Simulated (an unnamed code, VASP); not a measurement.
One calculation of ZrB2Pd, two programs

The input INCAR:

```
PREC = Accurate ; ENCUT = 520
EDIFF = 1E-6 ; ISMEAR = 0
SIGMA = 0.1 ; LREAL = False
LASPH = True ; NELM = 100
ALGO = Normal ; ISIF = 2
LWAVE = False ; LCHARG = True
GGA = PS ; LELF = True
LVHAR = True ; NBANDS = 22
```

File KPOINTS:

```
Automatic mesh
0
Gamma
  14 14 14
```

File POSCAR:

```
ZrB2Pd
1.0
    3.0573901216      0.0000000000      0.0000000000
    0.0000000000      1.6406684572      4.3969668757
    0.0000000000     -1.6406684572      4.3969668757
Zr Pd B
1 1 2
Direct
    0.0000000000      0.1483710000      0.1483710000
    0.5000000000      0.8617740000      0.8617740000
    0.5000000000      0.5479740000      0.5479740000
    0.0000000000      0.4418800000      0.4418800000
```

Input for the unnamed code:

```yaml
crystal:
  lattice:
    - [3.0573901216, 0.0, 0.0]
    - [0.0, 1.6406684572, 4.3969668757]
    - [0.0, -1.6406684572, 4.3969668757]
  atoms:
    - { symbol: Zr, position: [0.0, 0.148371, 0.148371] }
    - { symbol: Pd, position: [0.5, 0.861774, 0.861774] }
    - { symbol: B, position: [0.5, 0.547974, 0.547974] }
    - { symbol: B, position: [0.0, 0.44188, 0.44188] }
basis:
  ecutwfc: 420
kpoints:
  mp_grid: { grid: [14, 14, 14] }
hamiltonian:
  xc: pbesol
scf:
  occupations: { method: gaussian, width: 0.1 }
output:
  forces: true
  stress: true
  eigenvalues: true
```

Alike in both runs: task single point; functional PBEsol; k mesh 14 × 14 × 14; occupations gaussian, width 0.1 eV; no spin polarisation.

|  | VASP | unnamed code |
| --- | --- | --- |
| version | VASP 6.6.1 | unnamed code |
| potentials or method | VASP PAW PBE potentials, release 64 (Zr_sv, Pd, B) | scalar-relativistic, plane waves, PAW |
| plane-wave cutoff (eV) | 520 | 420 |
| valence electrons in the cell | 28 | 36 |

```csv
,VASP,unnamed code,unnamed code less VASP
gap on the k mesh at the Fermi level (eV),none,none,-
pressure (GPa),11.7,11.5,-0.21
largest component of the traceless stress (GPa),10.11,10.05,-0.055
rms of the force components (eV/Å),0.260,0.263,+0.0035
```

Atom by atom the forces differ by 0.006 eV/Å (rms over components). A gap of «none» marks a metal or a gap that the smearing closes. The two sets of potentials don't hold the same shells in valence.

Caveats: the PAW data sets were made with another functional, which shifts forces and pressure a little (VASP).

Cost of the runs:

- unnamed code: 70 s of wall time on 1 thread (processor not recorded), started by `dft run input.yaml --threads 1 --pin off --max-ram 1331MiB --backend cpu --events-out ev --progress --plain --runs-dir out`.

Each time is that of a single run on a shared host, so it is rough. A time includes anything else that the run computed. The unnamed code was a development build.
